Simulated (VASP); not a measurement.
# What goes wrong when the modes of SnSb2Te4 are computed with a bad input, part 2 of 3

Aim: see how common mistakes in a phonon run show up, on SnSb2Te4. The starting structure is a measured crystal structure from the Crystallography Open Database.

VASP 6.6.1.

## 2. Reference modes (continued)

Level of this step: LDA; plane waves and PAW (Te, Sb, Sn_d) (VASP).

OUTCAR, selected parts (step 2):

```text
ion  position               nearest neighbor table
   1  0.713  0.713  0.138-   7 3.10   7 3.10   7 3.10   6 3.14   6 3.14   6 3.14
   2  0.287  0.287  0.862-   7 3.10   7 3.10   7 3.10   5 3.14   5 3.14   5 3.14
   3  0.864  0.864  0.593-   5 2.99   5 2.99   5 2.99   4 3.53   4 3.53   4 3.53
   4  0.136  0.136  0.407-   6 2.99   6 2.99   6 2.99   3 3.53   3 3.53   3 3.53
   5  0.573  0.573  0.718-   3 2.99   3 2.99   3 2.99   2 3.14   2 3.14   2 3.14
   6  0.427  0.427  0.282-   4 2.99   4 2.99   4 2.99   1 3.14   1 3.14   1 3.14
   7  0.000  0.000  0.000-   1 3.10   2 3.10   1 3.10   1 3.10   2 3.10   2 3.10

  LATTYP: Found a trigonal (rhomboedric) cell.
 ALAT       =    13.6521264291
 COS(alpha) =     0.9504739614

 Subroutine GETGRP returns: Found 12 space group operations
 (whereof 12 operations were pure point group operations)

The static configuration has the point symmetry D_3d.

 Found     65 irreducible k-points:

   k-points           NKPTS =     65   k-points in BZ     NKDIM =     65   number of bands    NBANDS=     31

   dimension x,y,z NGX =    30 NGY =   30 NGZ =   96
   dimension x,y,z NGXF=    60 NGYF=   60 NGZF=  192

   ENCUT  =  450.0 eV  33.07 Ry    5.75 a.u.   7.43  7.43 23.61*2*pi/ulx,y,z

   NELECT =      48.0000    total number of electrons

 k-points in reciprocal lattice and weights: Automatic mesh
   0.00000000  0.00000000  0.00000000       0.002
   0.12500000  0.00000000  0.00000000       0.012
   0.25000000  0.00000000  0.00000000       0.012
   0.37500000  0.00000000 -0.00000000       0.012
   0.50000000  0.00000000  0.00000000       0.006
   0.12500000  0.12500000  0.00000000       0.012
   0.25000000  0.12500000 -0.00000000       0.023
   0.37500000  0.12500000 -0.00000000       0.023
   0.50000000  0.12500000 -0.00000000       0.023
[...]
0.25000000  0.12500000  0.37500000       0.012
   0.00000000  0.00000000  0.50000000       0.002

 average (electrostatic) potential at core
       1 -88.3565       2 -88.3900       3 -88.5826       4 -88.5622       5 -87.3317
       6 -87.3198       7 -99.9662

 E-fermi :   7.1147

 k-point     1 :       0.0000    0.0000    0.0000
  band No.  band energies     occupation
    ...
     20       5.3984      2.00000
     21       5.4587      2.00000
     22       5.4587      2.00000
     23       6.2095      2.00000
     24       6.6371      2.00000
     25       7.6198      0.00000
     26       7.6376      0.00000
     27       7.6376      0.00000
     28       7.7025      0.00000
     29       7.7025      0.00000
    ...

 k-point     2 :       0.1250    0.0000    0.0000
  band No.  band energies     occupation
    ...
     20       5.2305      2.00000
     21       5.6939      2.00000
     22       5.7316      2.00000
     23       6.1339      2.00000
     24       6.7841      2.00000
     25       7.3746      0.00000
     26       7.4484      0.00000
     27       8.1479      0.00000
     28       8.2920      0.00000
     29       8.4196      0.00000
    ...

 k-point     3 :       0.2500    0.0000    0.0000
  band No.  band energies     occupation
    ...
     20       5.0797      2.00000
     21       5.2519      2.00000
     22       5.4412      2.00000
     23       5.9737      2.00000
     24       6.2474      2.00000
     25       7.9197      0.00000
     26       8.0943      0.00000
     27       8.2340      0.00000
     28       8.7451      0.00000
     29       8.7497      0.00000
    ...

  Total        0.0006346      0.0006346     -0.0009830     -0.0000000     -0.0000000      0.0000000
  in kB        0.0047372      0.0047372     -0.0073377     -0.0000000     -0.0000000      0.0000000
  external PRESSURE =       0.0007123 kB  Pullay stress =       0.0000000 kB

  energy-cutoff  :      450.00
  volume of cell :      214.64
      direct lattice vectors                 reciprocal lattice vectors
     2.148335474  3.721026193  0.000000000     0.232738325  0.134371535  0.024829565
    -2.148335474  3.721026193  0.000000000    -0.232738325  0.134371535  0.024829565
     0.000000000 -2.480684129 13.424856137     0.000000000  0.000000000  0.074488694

 POSITION                                       TOTAL-FORCE (eV/Angst)
 -----------------------------------------------------------------------------------
      0.00000      4.96137      1.85649         0.000000      0.000000     -0.020867
      0.00000     -0.00000     11.56837         0.000000      0.000000     -0.019053
      0.00000      4.96137      7.96550         0.000000     -0.000000      0.007585
      0.00000     -0.00000      5.45936         0.000000     -0.000000      0.005808
      0.00000      2.48068      9.63616         0.000000     -0.000000     -0.022213
      0.00000      2.48068      3.78870         0.000000     -0.000000     -0.025949
      0.00000      0.00000     -0.01500         0.000000      0.000000      0.074688
 -----------------------------------------------------------------------------------
    total drift:                                0.000007     -0.000020     -0.000094

  FREE ENERGIE OF THE ION-ELECTRON SYSTEM (eV)
  ---------------------------------------------------
  free  energy   TOTEN  =       -30.4640332989 eV

  energy  without entropy=      -30.4639862966  energy(sigma->0) =      -30.46400980

 Eigenvectors and eigenvalues of the dynamical matrix
 ----------------------------------------------------

   1 f  =    4.965038 THz    31.196254 2PiTHz  165.615842 cm-1    20.533738 meV
             X         Y         Z           dx          dy          dz
      0.000000  4.961368  1.856490     0.000000   -0.000000   -0.214812
      0.000000 -0.000000 11.568366     0.000000   -0.000000    0.214812
      0.000000  4.961368  7.965500    -0.000000    0.000000    0.380456
      0.000000 -0.000000  5.459356    -0.000000    0.000000   -0.380456
      0.000000  2.480684  9.636160     0.000000   -0.000000   -0.555976
      0.000000  2.480684  3.788696     0.000000   -0.000000    0.555976
      0.000000  0.000000  0.000000    -0.000000    0.000000   -0.000000

   2 f  =    4.686946 THz    29.448950 2PiTHz  156.339690 cm-1    19.383642 meV
             X         Y         Z           dx          dy          dz
      0.000000  4.961368  1.856490     0.000000   -0.000000    0.091069
      0.000000 -0.000000 11.568366     0.000000   -0.000000    0.091069
      0.000000  4.961368  7.965500    -0.000000    0.000000   -0.400827
      0.000000 -0.000000  5.459356    -0.000000    0.000000   -0.400827
      0.000000  2.480684  9.636160     0.000000   -0.000000    0.507078
      0.000000  2.480684  3.788696     0.000000   -0.000000    0.507078
      0.000000  0.000000  0.000000    -0.000000    0.000000   -0.384490

   3 f  =    3.529700 THz    22.177758 2PiTHz  117.738111 cm-1    14.597659 meV
             X         Y         Z           dx          dy          dz
      0.000000  4.961368  1.856490    -0.000003   -0.150910   -0.000000
      0.000000 -0.000000 11.568366     0.000003    0.150910    0.000000
      0.000000  4.961368  7.965500     0.000009    0.516667   -0.000000
      0.000000 -0.000000  5.459356    -0.000009   -0.516667    0.000000
      0.000000  2.480684  9.636160    -0.000008   -0.458565   -0.000000
      0.000000  2.480684  3.788696     0.000008    0.458565    0.000000
      0.000000  0.000000  0.000000    -0.000000   -0.000000    0.000000

   4 f  =    3.529700 THz    22.177758 2PiTHz  117.738111 cm-1    14.597659 meV
             X         Y         Z           dx          dy          dz
      0.000000  4.961368  1.856490    -0.150910    0.000003    0.000000
      0.000000 -0.000000 11.568366     0.150910   -0.000003   -0.000000
      0.000000  4.961368  7.965500     0.516667   -0.000009    0.000000
      0.000000 -0.000000  5.459356    -0.516667    0.000009   -0.000000
      0.000000  2.480684  9.636160    -0.458565    0.000008   -0.000000
      0.000000  2.480684  3.788696     0.458565   -0.000008    0.000000
      0.000000  0.000000  0.000000     0.000000   -0.000000   -0.000000

   5 f  =    3.395610 THz    21.335248 2PiTHz  113.265361 cm-1    14.043109 meV
             X         Y         Z           dx          dy          dz
      0.000000  4.961368  1.856490    -0.000000    0.000000    0.609336
      0.000000 -0.000000 11.568366    -0.000000    0.000000   -0.609336
      0.000000  4.961368  7.965500     0.000000   -0.000000    0.358622
      0.000000 -0.000000  5.459356     0.000000   -0.000000   -0.358622
      0.000000  2.480684  9.636160    -0.000000    0.000000    0.009977
      0.000000  2.480684  3.788696    -0.000000    0.000000   -0.009977
      0.000000  0.000000  0.000000     0.000000   -0.000000   -0.000000

   6 f  =    3.326589 THz    20.901577 2PiTHz  110.963075 cm-1    13.757662 meV
             X         Y         Z           dx          dy          dz
      0.000000  4.961368  1.856490    -0.000002    0.357506   -0.000000
      0.000000 -0.000000 11.568366    -0.000002    0.357506    0.000000
      0.000000  4.961368  7.965500     0.000003   -0.427199   -0.000000
      0.000000 -0.000000  5.459356     0.000003   -0.427199    0.000000
      0.000000  2.480684  9.636160    -0.000002    0.295284   -0.000000
      0.000000  2.480684  3.788696    -0.000002    0.295284    0.000000
      0.000000  0.000000  0.000000     0.000003   -0.452764   -0.000000

   7 f  =    3.326589 THz    20.901577 2PiTHz  110.963075 cm-1    13.757662 meV
             X         Y         Z           dx          dy          dz
      0.000000  4.961368  1.856490    -0.357506   -0.000002   -0.000000
      0.000000 -0.000000 11.568366    -0.357506   -0.000002    0.000000
      0.000000  4.961368  7.965500     0.427199    0.000003   -0.000000
      0.000000 -0.000000  5.459356     0.427199    0.000003    0.000000
      0.000000  2.480684  9.636160    -0.295284   -0.000002   -0.000000
      0.000000  2.480684  3.788696    -0.295284   -0.000002   -0.000000
      0.000000  0.000000  0.000000     0.452764    0.000003   -0.000000

   8 f  =    3.252114 THz    20.433637 2PiTHz  108.478855 cm-1    13.449658 meV
             X         Y         Z           dx          dy          dz
      0.000000  4.961368  1.856490    -0.000000    0.000000   -0.353564
      0.000000 -0.000000 11.568366    -0.000000    0.000000   -0.353564
      0.000000  4.961368  7.965500     0.000000   -0.000000   -0.205549
      0.000000 -0.000000  5.459356     0.000000   -0.000000   -0.205549
      0.000000  2.480684  9.636160    -0.000000    0.000000    0.192557
      0.000000  2.480684  3.788696    -0.000000    0.000000    0.192557
      0.000000  0.000000  0.000000     0.000000   -0.000000    0.768979

   9 f  =    3.020166 THz    18.976260 2PiTHz  100.741880 cm-1    12.490396 meV
             X         Y         Z           dx          dy          dz
      0.000000  4.961368  1.856490     0.000002    0.653453    0.000000
      0.000000 -0.000000 11.568366    -0.000002   -0.653453   -0.000000
      0.000000  4.961368  7.965500     0.000001    0.259035    0.000000
      0.000000 -0.000000  5.459356    -0.000001   -0.259035   -0.000000
      0.000000  2.480684  9.636160     0.000000    0.076809    0.000000
      0.000000  2.480684  3.788696    -0.000000   -0.076809   -0.000000
      0.000000  0.000000  0.000000     0.000000    0.000000   -0.000000

  10 f  =    3.020166 THz    18.976260 2PiTHz  100.741880 cm-1    12.490396 meV
             X         Y         Z           dx          dy          dz
      0.000000  4.961368  1.856490     0.653453   -0.000002   -0.000000
      0.000000 -0.000000 11.568366    -0.653453    0.000002    0.000000
      0.000000  4.961368  7.965500     0.259035   -0.000001   -0.000000
      0.000000 -0.000000  5.459356    -0.259035    0.000001    0.000000
      0.000000  2.480684  9.636160     0.076809   -0.000000   -0.000000
      0.000000  2.480684  3.788696    -0.076809    0.000000    0.000000
      0.000000  0.000000  0.000000    -0.000000   -0.000000   -0.000000

  11 f  =    2.454536 THz    15.422307 2PiTHz   81.874519 cm-1    10.151142 meV
             X         Y         Z           dx          dy          dz
      0.000000  4.961368  1.856490     0.000000   -0.000000   -0.469526
      0.000000 -0.000000 11.568366     0.000000    0.000000   -0.469526
      0.000000  4.961368  7.965500    -0.000000    0.000000    0.388454
      0.000000 -0.000000  5.459356    -0.000000    0.000000    0.388454
      0.000000  2.480684  9.636160     0.000000   -0.000000    0.257529
      0.000000  2.480684  3.788696     0.000000   -0.000000    0.257529
      0.000000  0.000000  0.000000     0.000000   -0.000000   -0.353065

  12 f  =    1.909192 THz    11.995805 2PiTHz   63.683780 cm-1     7.895779 meV
             X         Y         Z           dx          dy          dz
      0.000000  4.961368  1.856490    -0.000000    0.109120    0.000000
      0.000000 -0.000000 11.568366    -0.000000    0.109120   -0.000000
      0.000000  4.961368  7.965500    -0.000000    0.406041   -0.000000
      0.000000 -0.000000  5.459356    -0.000000    0.406041    0.000000
    [... 90 further lines ...]
      0.000000  2.480684  9.636160     0.371427    0.038213   -0.000000
      0.000000  2.480684  3.788696     0.371427    0.038213   -0.000000
      0.000000  0.000000  0.000000     0.367875    0.037847   -0.000000

 ELASTIC MODULI CONTR FROM IONIC RELAXATION (kBar)
 Direction    XX          YY          ZZ          XY          YZ          ZX
 --------------------------------------------------------------------------------
 XX         -92.0622    -19.4968   -111.1076      0.0000    -79.0341      0.0000
 YY         -19.4968    -92.0622   -111.1076      0.0000     79.0341      0.0000
 ZZ        -111.1076   -111.1076   -232.0193     -0.0000      0.0000     -0.0000
 XY           0.0000      0.0000     -0.0000    -36.2827     -0.0000    -79.0339
 YZ         -79.0341     79.0341      0.0000     -0.0000   -173.4390     -0.0000
 ZX           0.0000      0.0000     -0.0000    -79.0339     -0.0000   -173.4384
 --------------------------------------------------------------------------------

 total charge
# of ion       s       p       d       tot
------------------------------------------
    1        1.397   1.962   0.037   3.395
    2        1.397   1.962   0.037   3.395
    3        1.419   1.897   0.035   3.352
    4        1.419   1.897   0.035   3.352
    5        1.298   0.998   0.055   2.351
    6        1.298   0.998   0.055   2.351
    7        1.364   0.801   9.990  12.156
--------------------------------------------------
tot          9.594  10.515  10.243  30.352

[... 3 further parts left out ...]
```

The last energy, forces, stress and levels in OUTCAR belong to the last displaced cell, not to the cell of POSCAR.

Reference: the zone-centre modes are at the top A1g (3) 165.6, A2u (3) 156.3, Eg (3) 117.7, A1g (2) 113.3 cm⁻¹, at the bottom Eu (2) 63.7, Eu (1) 61.3, A1g (1) 57.3, Eg (1) 39.0 cm⁻¹, with 4 more of the listed ones between.

## 3. Modes with a loose electronic threshold

A slip made on purpose: a loose electronic threshold. Against step 2 the input has EDIFF = 1E-04 (also changed: NELM).

INCAR reads:

```
SYSTEM = SnSb2Te4
PREC = Accurate
ENCUT = 450
EDIFF = 1E-04
NELM = 60
ISMEAR = 0
SIGMA = 0.05
LREAL = .FALSE.
ALGO = Normal
GGA = CA
NBANDS = 31
LORBIT = 11
LWAVE = .FALSE.
LCHARG = .FALSE.
KPAR = 8
IBRION = 6
NFREE = 2
POTIM = 0.015
NSW = 1
ISIF = 2
```

POSCAR reads:

```
SnSb2Te4
1.0
    2.1483354741      3.7210261929      0.0000000000
   -2.1483354741      3.7210261929      0.0000000000
    0.0000000000     -2.4806841286     13.4248561367
Te Sb Sn
4 2 1
Direct
    0.7127625032      0.7127625032      0.1382875095
    0.2872374968      0.2872374968      0.8617124905
    0.8644465615      0.8644465615      0.5933396845
    0.1355534385      0.1355534385      0.4066603155
    0.5725949920      0.5725949920      0.7177849760
    0.4274050080      0.4274050080      0.2822150240
    0.0000000000      0.0000000000      0.0000000000
```

KPOINTS reads:

```
Automatic mesh
0
Gamma
8 8 8
0 0 0
```

The projector-augmented-wave data sets are Te, Sb and Sn_d (LDA family, release 64).

Command:

```
$ mpirun -np 8 vasp_std
```

What it wrote:

```text
[banner, memory and clock lines left out]
running    8 mpi-ranks, on    1 nodes
[...]
[... a notice as in an earlier step ...]

 LDA part: xc-table for (Slater(with rela. corr.)+CA(PZ))
 , standard interpolation
 POSCAR, INCAR and KPOINTS ok, starting setup
[...]
entering main loop
       N       E                     dE             d eps       ncg     rms          rms(c)
[... 10 cycles as in an earlier step ...]
DAV:  11    -0.304645935140E+02    0.25736E-04   -0.18777E-04  3545   0.816E-02
   1 F= -.30464594E+02 E0= -.30464570E+02  d E =-.478592E-04
[... from here on, the cycles between the ionic steps are left out ...]
   2 F= -.30464217E+02 E0= -.30464193E+02  d E =-.474602E-04
   3 F= -.30464221E+02 E0= -.30464197E+02  d E =-.475428E-04
   4 F= -.30464011E+02 E0= -.30463989E+02  d E =-.434599E-04
   5 F= -.30464105E+02 E0= -.30464081E+02  d E =-.496772E-04
   6 F= -.30464198E+02 E0= -.30464174E+02  d E =-.476621E-04
   7 F= -.30464195E+02 E0= -.30464171E+02  d E =-.477124E-04
   8 F= -.30464009E+02 E0= -.30463984E+02  d E =-.514804E-04
   9 F= -.30463965E+02 E0= -.30463944E+02  d E =-.414029E-04
  10 F= -.30464316E+02 E0= -.30464292E+02  d E =-.482467E-04
  11 F= -.30464314E+02 E0= -.30464290E+02  d E =-.481489E-04
  12 F= -.30463825E+02 E0= -.30463805E+02  d E =-.396260E-04
  13 F= -.30463761E+02 E0= -.30463736E+02  d E =-.487147E-04
  14 F= -.30464381E+02 E0= -.30464357E+02  d E =-.478043E-04
  15 F= -.30464353E+02 E0= -.30464329E+02  d E =-.477474E-04
  16 F= -.30464040E+02 E0= -.30464016E+02  d E =-.470339E-04
  17 F= -.30464046E+02 E0= -.30464023E+02  d E =-.470864E-04
 Finite differences progress:
  Degree of freedom:   8/  8
  Displacement:        2/  2
  Total:              16/ 16
```

Run time: 4.7 min. Hardware: 8 MPI ranks of Intel Xeon 6975P-C (Granite Rapids), shared host; peak memory 15 GiB.

Parts of OUTCAR (step 3):

```text
  Total        0.0712774      0.0712774      0.0693020      0.0000000     -0.0000000      0.0000000
  in kB        0.5320566      0.5320566      0.5173113      0.0000000     -0.0000000      0.0000000
  external PRESSURE =       0.5271415 kB  Pullay stress =       0.0000000 kB

 POSITION                                       TOTAL-FORCE (eV/Angst)
 -----------------------------------------------------------------------------------
      0.00000      4.96137      1.85649        -0.000000     -0.000000     -0.024936
      0.00000     -0.00000     11.56837        -0.000000      0.000000     -0.023150
      0.00000      4.96137      7.96550        -0.000000      0.000000      0.003426
      0.00000     -0.00000      5.45936        -0.000000      0.000000      0.001915
      0.00000      2.48068      9.63616        -0.000000      0.000000     -0.025726
      0.00000      2.48068      3.78870        -0.000000     -0.000000     -0.030085
      0.00000      0.00000     -0.01500         0.000000      0.000000      0.098555
 -----------------------------------------------------------------------------------
    total drift:                                0.008773     -0.000023      0.028781

  FREE ENERGIE OF THE ION-ELECTRON SYSTEM (eV)
  ---------------------------------------------------
  free  energy   TOTEN  =       -30.4640464008 eV

  energy  without entropy=      -30.4639993144  energy(sigma->0) =      -30.46402286

[... 2 parts as in an earlier step ...]

[... 1 further part left out ...]
[key lines of the parts left out:]
E-fermi :   7.1145
```

The last energy, forces and stress in OUTCAR belong to the last displaced cell, not to that of POSCAR.

With a loose electronic threshold the modes are at the top A1g (3) 163.3, A2u (3) 156.9 cm⁻¹, at the bottom A1g (1) 57.1, Eg (1) 40.8 cm⁻¹, with 8 more of the listed ones between; the largest shift is +12.0 cm⁻¹, in Eu (2), from the reference.

(Continued in part 3 of 3.)

[Lines on the potential files, build, host, timing and source positions are cut from VASP's logs without a mark.]

[Logs are printed without paths, hosts, clocks, repeated set-up lines and the standing remarks that a program may print on its own settings, such as how far it seeks lower states.]

[Hosts, paths, dates, database ids (printed as entryN), source tags and the programs' standing remarks are cut or masked in the printed files.]
